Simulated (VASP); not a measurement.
# LaBi (Fm-3m) in VASP: further runs, part 2 of 2

VASP 6.6.1. The steps go on from the part before.

**3. Single point, PBEsol**

This run uses another cell than the first one, of 30.60 Å³/atom.

File INCAR:

```
SYSTEM = LaBi
PREC = Accurate
ENCUT = 520
EDIFF = 1E-6
ISMEAR = -1
SIGMA = 0.1
LREAL = .False.
LASPH = .True.
NELM = 100
ALGO = Normal
ISIF = 2
LWAVE = .False.
LCHARG = .False.
GGA = PS
NBANDS = 20
```

File KPOINTS:

```
Automatic mesh
0
Gamma
  12 12 12
  0 0 0
```

File POSCAR:

```
LaBi
1.0
    0.0000000000      3.1278793292      3.1278793292
    3.1278793292      0.0000000000      3.1278793292
    3.1278793292      3.1278793292      0.0000000000
La Bi
1 1
Direct
    0.0000000000      0.0000000000      0.0000000000
    0.5000000000      0.5000000000      0.5000000000
```

Potentials or basis: VASP PAW PBE potentials, release 64 (La, Bi_d).

Started as:

```
cat potpaw_PBE.64/La/POTCAR potpaw_PBE.64/Bi_d/POTCAR > POTCAR
mpirun -np 1 vasp_std > vasp.out
```

OUTCAR:

```text
SYSTEM = LaBi
   PREC = Accurate
   ENCUT = 520
   EDIFF = 1E-6
   ISMEAR = -1
   LREAL = .False.
   LASPH = .True.
   NELM = 100
   ISIF = 2
   GGA = PS

 ion  position               nearest neighbor table
   1  0.000  0.000  0.000-   2 3.13   2 3.13   2 3.13   2 3.13   2 3.13   2 3.13
   2  0.500  0.500  0.500-   1 3.13   1 3.13   1 3.13   1 3.13   1 3.13   1 3.13

  LATTYP: Found a face centered cubic cell.
 ALAT       =     6.2557586584

  Lattice vectors:

 A1 = (   0.0000000000,   3.1278793292,   3.1278793292)
 A2 = (   3.1278793292,   0.0000000000,   3.1278793292)
 A3 = (   3.1278793292,   3.1278793292,   0.0000000000)

Analysis of symmetry for initial positions (statically):
=====================================================================
 Subroutine PRICEL returns:
 Original cell was already a primitive cell.

 Routine SETGRP: Setting up the symmetry group for a
 face centered cubic supercell.

 Subroutine GETGRP returns: Found 48 space group operations
 (whereof 48 operations were pure point group operations)
 out of a pool of 48 trial point group operations.

[... 152 lines left out ...]
 number of electron      25.9999998 magnetization

 Free energy of the ion-electron system (eV)
  ---------------------------------------------------
  ext. energy  EPLUGINS =         0.00000000
  ---------------------------------------------------
  free energy    TOTEN  =       -11.53138487 eV

  energy without entropy =      -11.51835769  energy(sigma->0) =      -11.52487128

 E-fermi :   8.3358     XC(G=0): -10.3829

 val. band max:        8.1898196197   @ k =   0.5000   0.5000   0.0000
 cond. band min:       8.3545832552   @ k =   0.0833   0.0000   0.0000
 fundamental gap:      0.1647636355
 Fermi energy:         8.3357655192

 k-point     1 :       0.0000    0.0000    0.0000
  band No.  band energies     occupation
      1     -23.9433      2.00000
      2     -13.5003      2.00000
      3     -13.5003      2.00000
      4     -13.4227      2.00000
      5     -13.4227      2.00000
      6     -13.4227      2.00000
[... 541 lines left out ...]
     19      11.0495      0.00000
     20      11.0781      0.00000

 [... further k-points ...]
[... 5 lines left out ...]
  --------------------------------------------------------------------------------------
  -------------------------------------------------------------------------------------
  Total        3.7802367      3.7802367      3.7802367      0.0000000     -0.0000000      0.0000000
  in kB       98.9577054     98.9577054     98.9577054      0.0000000     -0.0000000      0.0000000
  external PRESSURE =      98.9577054 kB  Pullay stress =       0.0000000 kB

 VOLUME and BASIS-vectors are now :
 -----------------------------------------------------------------------------
  energy-cutoff  :      520.00
  volume of cell :       61.20
      direct lattice vectors                 reciprocal lattice vectors
     0.000000000  3.127879329  3.127879329    -0.159852714  0.159852714  0.159852714
     3.127879329  0.000000000  3.127879329     0.159852714 -0.159852714  0.159852714
     3.127879329  3.127879329  0.000000000     0.159852714  0.159852714 -0.159852714

 POSITION                                       TOTAL-FORCE (eV/Angst)
 -----------------------------------------------------------------------------------
      0.00000      0.00000      0.00000         0.000000      0.000000      0.000000
      3.12788      3.12788      3.12788        -0.000000     -0.000000      0.000000
 -----------------------------------------------------------------------------------
    total drift:                                0.000000      0.000000      0.000000

  FREE ENERGIE OF THE ION-ELECTRON SYSTEM (eV)
  ---------------------------------------------------
  free  energy   TOTEN  =       -11.5313848703 eV

  energy  without entropy=      -11.5183576855  energy(sigma->0) =      -11.52487128
```

OSZICAR:

```text
N       E                     dE             d eps       ncg     rms          rms(c)
DAV:   1     0.267868579718E+03    0.26787E+03   -0.11505E+04  2968   0.194E+03
DAV:   2     0.217852629526E+02   -0.24608E+03   -0.23331E+03  3296   0.350E+02
DAV:   3    -0.949715297616E+01   -0.31282E+02   -0.30022E+02  3584   0.163E+02
DAV:   4    -0.115676281257E+02   -0.20705E+01   -0.20065E+01  5368   0.364E+01
DAV:   5    -0.116265578998E+02   -0.58930E-01   -0.58892E-01  4244   0.502E+00    0.332E+00
DAV:   6    -0.115598528446E+02    0.66705E-01   -0.10477E-01  5628   0.361E+00    0.194E+00
DAV:   7    -0.115292760702E+02    0.30577E-01   -0.60578E-02  4596   0.280E+00    0.347E-01
DAV:   8    -0.115303076292E+02   -0.10316E-02   -0.60584E-03  5148   0.617E-01    0.155E-01
DAV:   9    -0.115309837479E+02   -0.67612E-03   -0.22021E-03  4348   0.274E-01    0.658E-02
DAV:  10    -0.115311618865E+02   -0.17814E-03   -0.46927E-04  5412   0.106E-01    0.558E-02
DAV:  11    -0.115313401559E+02   -0.17827E-03   -0.67045E-04  3660   0.134E-01    0.195E-02
DAV:  12    -0.115313831315E+02   -0.42976E-04   -0.35347E-04  5620   0.797E-02    0.527E-03
DAV:  13    -0.115313848460E+02   -0.17146E-05   -0.15228E-05  5180   0.242E-02    0.182E-03
DAV:  14    -0.115313848703E+02   -0.24296E-07   -0.11516E-06  3832   0.800E-03
   1 F= -.11531385E+02 E0= -.11524871E+02  d E =-.130272E-01
```

Wall time 61 s (1 thread of Intel Xeon 6975P-C (Granite Rapids), shared host); peak memory 0.27 GiB.

What came out:

| Quantity | Value |
| --- | --- |
| Free energy | -11.5314 eV |
| Pressure | 9.9 GPa |
| Band gap on the k mesh | zero (bands 13 and 14 overlap by 0.64 eV) |

Levels at points of the mesh, in eV from the Fermi level:
| k point | band 11 | band 12 | band 13 | band 14 | band 15 | band 16 |
| --- | --- | --- | --- | --- | --- | --- |
| (0.00, 0.00, 0.00) | 0.35 | 0.35 | 0.35 | 1.17 | 1.17 | 1.17 |
| (0.50, 0.00, 0.00) | -3.76 | -1.97 | -1.97 | 2.01 | 2.39 | 2.39 |
| (0.50, 0.50, 0.00) | -1.52 | -0.59 | -0.15 | -0.15 | 2.44 | 2.49 |

Caveat: the cell stands under pressure; the PAW data sets were made with another functional, which shifts forces and pressure a little; spin-orbit coupling is left out, which moves the levels of the heavy elements.

**4. Single point, PBEsol**

This run uses another cell than the first one, of 31.70 Å³/atom.

INCAR, as its differences from that of step 3:

```diff
@@ -8,3 +8,3 @@
 LASPH = .True.
-NELM = 100
+NELM = 80
 ALGO = Normal
```

File KPOINTS:

```
regular mesh
0
Gamma
  12 12 12
  0 0 0
```

File POSCAR:

```
LaBi
1.0
    0.0000000000      3.1647099300      3.1647099300
    3.1647099300      0.0000000000      3.1647099300
    3.1647099300      3.1647099300      0.0000000000
La Bi
1 1
Direct
    0.0000000000      0.0000000000      0.0000000000
    0.5000000000      0.5000000000      0.5000000000
```

Started as:

```
cat potpaw_PBE.64/La/POTCAR potpaw_PBE.64/Bi_d/POTCAR > POTCAR
mpirun -np 1 vasp_std > vasp.out
```

It took 66 s on 1 thread of Intel Xeon 6975P-C (Granite Rapids), shared host; peak memory 0.27 GiB.

Results (log left out):

```
Free energy            : -11.6460 eV
Pressure               : 6.9 GPa
Band gap on the k mesh : zero (bands 13 and 14 overlap by 0.56 eV)
```

Levels at points of the mesh, in eV from the Fermi level:
| k point | band 11 | band 12 | band 13 | band 14 | band 15 | band 16 |
| --- | --- | --- | --- | --- | --- | --- |
| (0.00, 0.00, 0.00) | 0.32 | 0.32 | 0.32 | 1.18 | 1.18 | 1.18 |
| (0.50, 0.00, 0.00) | -3.66 | -1.90 | -1.90 | 1.95 | 2.29 | 2.29 |
| (0.50, 0.50, 0.00) | -1.57 | -0.51 | -0.19 | -0.19 | 2.33 | 2.38 |

Caveat: the cell stands under pressure; the PAW data sets were made with another functional, which shifts forces and pressure a little; spin-orbit coupling is left out, which moves the levels of the heavy elements.

**5. The runs side by side**

```tsv
cell	gap on the mesh (eV)	pressure (GPa)
a = 4.351 Å, angles 60.0°, 2 atoms	none	14.9
a = 4.423 Å, angles 60.0°, 2 atoms	none	9.9
a = 4.476 Å, angles 60.0°, 2 atoms	none	6.9
```

Alike in all rows: task single point; level PBEsol; potentials or basis VASP PAW PBE potentials, release 64 (La, Bi_d); no spin polarisation; k mesh 12 × 12 × 12; cutoff (eV) 520; smearing fermi-dirac 0.1 eV.

Caveats: the cell stands under pressure; the PAW data sets were made with another functional, which shifts forces and pressure a little; spin-orbit coupling is left out, which moves the levels of the heavy elements.

Total energies depend on the potentials used, so only differences within one code and one set of settings carry meaning.
